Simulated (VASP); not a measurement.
# YSe (I4/mmm) in VASP: notebook

One crystal, YSe, is run at these levels: PBE; tasks: single point.

Program: VASP 6.6.1. These are calculated values, not measurements. Logs are shortened: lines on timing, memory, paths and dates and some standing lists are left out, and cuts for length are marked.

### 1 The cell of the first run

It takes space group I4/mmm (No. 139, tetragonal). Conventional cell: a = 3.741 Å, b = 3.741 Å, c = 5.520 Å, α = 90.00°, β = 90.00°, γ = 90.00°. Y (site symmetry 4/mmm) is surrounded by 6 Se at 2.65 to 2.76 Å. Around Se (site symmetry 4/mmm) lie 6 Y at 2.65 to 2.76 Å.

### 2 Single point, PBE (strain -0.080 along x and y, -0.040 along z, atoms carried along)

INCAR

```
PREC = Accurate ; ENCUT = 520
EDIFF = 1E-7 ; ISMEAR = 0
SIGMA = 0.15 ; LREAL = False
LASPH = True ; NELM = 100
ALGO = Fast ; ISIF = 2
LWAVE = False ; LCHARG = False
GGA = PE ; NBANDS = 16
```

KPOINTS

```
regular mesh
0
Gamma
  14 14 14
```

POSCAR

```
YSe
1.0
    0.0000000000      2.6450000000      2.7600000000
    2.6450000000      0.0000000000      2.7600000000
    2.6450000000      2.6450000000      0.0000000000
Y Se
1 1
Direct
    0.0000000000      0.0000000000      0.0000000000
    0.5000000000      0.5000000000      0.5000000000
```

Potentials or basis: VASP PAW PBE potentials, release 64 (Y_sv, Se).

The run is started by

```bash
$ cat potpaw_PBE.64/Y_sv/POTCAR potpaw_PBE.64/Se/POTCAR > POTCAR
$ mpirun -np 1 vasp_std > vasp.out
```

OUTCAR:

```text
PREC = Accurate
   ENCUT = 520
   EDIFF = 1E-7
   ISMEAR = 0
   LREAL = False
   LASPH = True
   NELM = 100
   ISIF = 2
   GGA = PE

 ion  position               nearest neighbor table
   1  0.000  0.000  0.000-   2 2.65   2 2.65   2 2.65   2 2.65   2 2.76   2 2.76
   2  0.500  0.500  0.500-   1 2.65   1 2.65   1 2.65   1 2.65   1 2.76   1 2.76

  LATTYP: Found a body centered tetragonal cell.
 ALAT       =     3.7405948725
 C/A-ratio  =     1.4757011086

  Lattice vectors:

 A1 = (  -2.6450000000,   0.0000000000,   2.7600000000)
 A2 = (   2.6450000000,   0.0000000000,   2.7600000000)
 A3 = (   0.0000000000,   2.6450000000,  -2.7600000000)

Analysis of symmetry for initial positions (statically):
=====================================================================
 Subroutine PRICEL returns:
 Original cell was already a primitive cell.

 Routine SETGRP: Setting up the symmetry group for a
 body centered tetragonal supercell.

 Subroutine GETGRP returns: Found 16 space group operations
 (whereof 16 operations were pure point group operations)
 out of a pool of 16 trial point group operations.

The static configuration has the point symmetry D_4h.

Analysis of symmetry for dynamics (positions and initial velocities):
=====================================================================
 Subroutine PRICEL returns:
 Original cell was already a primitive cell.

 Routine SETGRP: Setting up the symmetry group for a
 body centered tetragonal supercell.

 Subroutine GETGRP returns: Found 16 space group operations
 (whereof 16 operations were pure point group operations)
 out of a pool of 16 trial point group operations.

The dynamic configuration has the point symmetry D_4h.

 Subroutine INISYM returns: Found 16 space group operations
 (whereof 16 operations are pure point group operations),
 and found     1 'primitive' translations

----------------------------------------------------------------------------------------

                                     Primitive cell

  volume of cell :      38.6181

  direct lattice vectors                    reciprocal lattice vectors
     0.000000000  2.645000000  2.760000000    -0.189035917  0.189035917  0.181159420
     2.645000000  0.000000000  2.760000000     0.189035917 -0.189035917  0.181159420
     2.645000000  2.645000000  0.000000000     0.189035917  0.189035917 -0.181159420

  length of vectors
[... 77 lines left out ...]
   LNONCOLLINEAR =      F non collinear calculations
   LSORBIT =      F    spin-orbit coupling
   LASPH  =      T    aspherical Exc in radial PAW
   ENCUT  =  520.0 eV  38.22 Ry    6.18 a.u.   7.11  7.11  6.96*2*pi/ulx,y,z
   NELM   =    100;   NELMIN=  2; NELMDL= -5     # of ELM steps
   EDIFF  = 0.1E-06   stopping-criterion for ELM
   LREAL  =      F    real-space projection
   EDIFFG = 0.1E-05   stopping-criterion for IOM
   NSW    =      0    number of steps for IOM
   IBRION =     -1    ionic relax: 0-MD 1-quasi-New 2-CG
   NFREE  =      0    steps in history (QN), initial steepest desc. (CG)
   ISIF   =      2    stress and relaxation
   ISYM   =      2    0-nonsym 1-usesym 2-fastsym
   POTIM  = 0.5000    time-step for ionic-motion
   TEBEG  =    0.0;   TEEND  =   0.0 temperature during run
   PSTRESS=    0.0 pullay stress
   NELECT =      17.0000    total number of electrons
   NUPDOWN=      -1.0000    fix difference up-down
   EMIN   =  10.00;   EMAX   =-10.00  energy-range for DOS
   EFERMI =   0.00;   METHOD = LEGACY
   ISMEAR =     0;   SIGMA  =   0.15  broadening in eV -4-tet -1-fermi 0-gaus
   EFERMI_NEDOS =   21; number of points for ismear=-14 and -15
   IALGO  =     68    algorithm
   IMIX   =      4    mixing-type and parameters
     AMIX     =   0.40;   BMIX     =  1.00
     AMIX_MAG =   1.60;   BMIX_MAG =  1.00
  volume/ion in A,a.u.               =      19.31       130.30
  Fermi-wavevector in a.u.,A,eV,Ry     =   1.245358  2.353386 21.101512  1.550917
  Thomas-Fermi vector in A             =   2.379584
   LORBIT       =      0    0 simple, 1 ext, 2 COOP (PROOUT), +10 PAW based schemes
   GGA     = PE    functional components
   LHFCALC =     F    Hartree Fock is set to
   AEXX    =    0.0000 exact exchange contribution
   IVDW    =     0    specifies the selected vdW correction
   LEPSILON=     F    determine dielectric tensor
   LRPA    =     F    only Hartree local field effects (RPA)
 non-spin polarized calculation
 RMM-DIIS sequential band-by-band and
 Gauss-broadening in eV      SIGMA  =   0.15
  energy-cutoff  :      520.00
  volume of cell :       38.62
 maximum number of plane-waves:      1056
   NGX = 15   NGY = 15   NGZ = 13

 number of electron      17.0000002 magnetization

 Free energy of the ion-electron system (eV)
  ---------------------------------------------------
  ext. energy  EPLUGINS =         0.00000000
  ---------------------------------------------------
  free energy    TOTEN  =       -12.76611226 eV

  energy without entropy =      -12.75593354  energy(sigma->0) =      -12.76102290

 E-fermi :   7.5341     XC(G=0): -11.1307

 val. band max:        7.5277310266   @ k =  -0.0714   0.0714   0.0000
 cond. band min:       7.5441063740   @ k =  -0.0714   0.0714   0.0000
 fundamental gap:      0.0163753475
 Fermi energy:         7.5340940015

 k-point     1 :       0.0000    0.0000    0.0000
  band No.  band energies     occupation
      1     -35.4727      2.00000
      2     -15.4904      2.00000
      3     -15.4904      2.00000
      4     -15.4506      2.00000
      5      -8.3038      2.00000
      6       4.5571      2.00000
[... 433 lines left out ...]
      3     -15.5396      2.00000
      4     -15.5257      2.00000
      5      -7.5279      2.00000
      6       1.6176      2.00000
[... 8 lines left out ...]
     15      16.2136      0.00000
     16      17.1215      0.00000

 [... further k-points ...]
[... 5 lines left out ...]
  --------------------------------------------------------------------------------------
  -------------------------------------------------------------------------------------
  Total        8.1773104      8.1773104      4.0365132      0.0000000     -0.0000000      0.0000000
  in kB      339.2584188    339.2584188    167.4659544      0.0000000     -0.0000000      0.0000000
  external PRESSURE =     281.9942640 kB  Pullay stress =       0.0000000 kB

 VOLUME and BASIS-vectors are now :
 -----------------------------------------------------------------------------
  energy-cutoff  :      520.00
  volume of cell :       38.62
      direct lattice vectors                 reciprocal lattice vectors
     0.000000000  2.645000000  2.760000000    -0.189035917  0.189035917  0.181159420
     2.645000000  0.000000000  2.760000000     0.189035917 -0.189035917  0.181159420
     2.645000000  2.645000000  0.000000000     0.189035917  0.189035917 -0.181159420

 POSITION                                       TOTAL-FORCE (eV/Angst)
 -----------------------------------------------------------------------------------
      0.00000      0.00000      0.00000         0.000000     -0.000000     -0.000000
      2.64500      2.64500      2.76000         0.000000      0.000000      0.000000
 -----------------------------------------------------------------------------------
    total drift:                               -0.000000      0.000000      0.000000

  FREE ENERGIE OF THE ION-ELECTRON SYSTEM (eV)
  ---------------------------------------------------
  free  energy   TOTEN  =       -12.7661122568 eV

  energy  without entropy=      -12.7559335397  energy(sigma->0) =      -12.76102290
```

OSZICAR:

```text
N       E                     dE             d eps       ncg     rms          rms(c)
DAV:   1     0.627634345375E+02    0.62763E+02   -0.81059E+03  7824   0.995E+02
DAV:   2    -0.102793671135E+02   -0.73043E+02   -0.69178E+02 10608   0.211E+02
DAV:   3    -0.132049636696E+02   -0.29256E+01   -0.29106E+01  9984   0.332E+01
DAV:   4    -0.132728574377E+02   -0.67894E-01   -0.67868E-01 10112   0.492E+00
DAV:   5    -0.132745935707E+02   -0.17361E-02   -0.17361E-02  9960   0.634E-01    0.370E+01
RMM:   6    -0.128101132004E+02    0.46448E+00   -0.48929E-01  8675   0.322E+00    0.240E+01
RMM:   7    -0.127990256393E+02    0.11088E-01   -0.60821E-01 10550   0.369E+00    0.363E+00
RMM:   8    -0.127661238389E+02    0.32902E-01   -0.13222E-01  9171   0.188E+00    0.451E-01
RMM:   9    -0.127658980704E+02    0.22577E-03   -0.18370E-02 11352   0.620E-01    0.272E-01
RMM:  10    -0.127660078793E+02   -0.10981E-03   -0.37537E-03 11657   0.330E-01    0.176E-01
RMM:  11    -0.127661642189E+02   -0.15634E-03   -0.13567E-03 11523   0.189E-01    0.244E-01
RMM:  12    -0.127660963993E+02    0.67820E-04   -0.29967E-04 10897   0.119E-01    0.644E-02
RMM:  13    -0.127661073669E+02   -0.10968E-04   -0.11171E-04 12576   0.441E-02    0.782E-03
RMM:  14    -0.127661107437E+02   -0.33768E-05   -0.22867E-05 12079   0.231E-02    0.669E-03
RMM:  15    -0.127661117928E+02   -0.10491E-05   -0.81481E-06 11983   0.111E-02    0.265E-03
RMM:  16    -0.127661122012E+02   -0.40845E-06   -0.20085E-06 10786   0.630E-03    0.129E-03
RMM:  17    -0.127661122568E+02   -0.55609E-07   -0.69260E-07  9195   0.320E-03
   1 F= -.12766112E+02 E0= -.12761023E+02  d E =-.101787E-01
```

Wall time 1.8 min (1 thread of AMD EPYC 9R45 (Zen 5), shared host); peak memory 0.28 GiB.

What came out:

```yaml
Free_energy: -12.7661 eV
Pressure: 28.2 GPa
Band_gap_on_the_k_mesh: none (metal or under the smearing width)
```

Levels at points of the mesh, in eV from the Fermi level:
```csv
k point,band 7,band 8,band 9,band 10,band 11,band 12
"(0.00, 0.00, 0.00)",-2.75,-2.75,-0.66,-0.21,-0.21,0.40
"(0.50, 0.00, 0.00)",-5.40,-5.38,2.16,2.85,3.01,3.23
"(0.50, 0.50, 0.00)",-3.60,-3.60,-2.77,2.00,3.90,4.11
"(0.50, 0.00, 0.50)",-3.90,-3.75,-2.77,2.10,3.85,3.86
```

Caveat: so large a pressure means that the cell lies far from this level's equilibrium, or that cutoff or potentials fall short.

### 3 Single point, PBE (strain -0.080 along x and y, +0.000 along z, atoms carried along)

INCAR

```
PREC = Accurate
ENCUT = 520
EDIFF = 1E-7
ISMEAR = 0
SIGMA = 0.15
LREAL = F
LASPH = T
NELM = 100
ALGO = Fast
ISIF = 2
LWAVE = F
LCHARG = F
GGA = PE
NBANDS = 16
```

KPOINTS is that of step 2.

POSCAR

```
YSe
1.0
    0.0000000000      2.6450000000      2.8750000000
    2.6450000000      0.0000000000      2.8750000000
    2.6450000000      2.6450000000      0.0000000000
Y Se
1 1
Direct
    0.0000000000      0.0000000000      0.0000000000
    0.5000000000      0.5000000000      0.5000000000
```

Potentials or basis: VASP PAW PBE potentials, release 64 (Y_sv, Se).

The run is started by

```bash
$ cat potpaw_PBE.64/Y_sv/POTCAR potpaw_PBE.64/Se/POTCAR > POTCAR
$ mpirun -np 1 vasp_std > vasp.out
```

Run time: 2.1 min. Hardware: 1 thread of AMD EPYC 9R45 (Zen 5), shared host; peak memory 0.29 GiB.

The run converged. Its results:

```
Free energy            : -12.8689 eV
Pressure               : 22.8 GPa
Band gap on the k mesh : none (metal or under the smearing width)
```

Stress tensor (GPa, compression positive):
```
31.82  0.00  0.00
 0.00 31.82  0.00
 0.00  0.00  4.74
```

Levels at points of the mesh, in eV from the Fermi level:
```
           k point  band 6  band 7  band 8  band 9  band 10  band 11  band 12  band 13
(0.00, 0.00, 0.00)   -3.12   -2.76   -2.76   -0.88    -0.04    -0.04    -0.03     0.88
(0.50, 0.00, 0.00)   -7.46   -5.34   -5.31    2.01     2.67     2.92     3.13     5.86
(0.50, 0.50, 0.00)   -5.92   -3.52   -3.52   -2.65     1.82     3.72     3.87     3.87
(0.50, 0.00, 0.50)   -5.32   -4.02   -3.83   -2.62     1.92     3.39     3.67     4.20
```

Caveat: so large a pressure means that the cell lies far from this level's equilibrium, or that cutoff or potentials fall short.
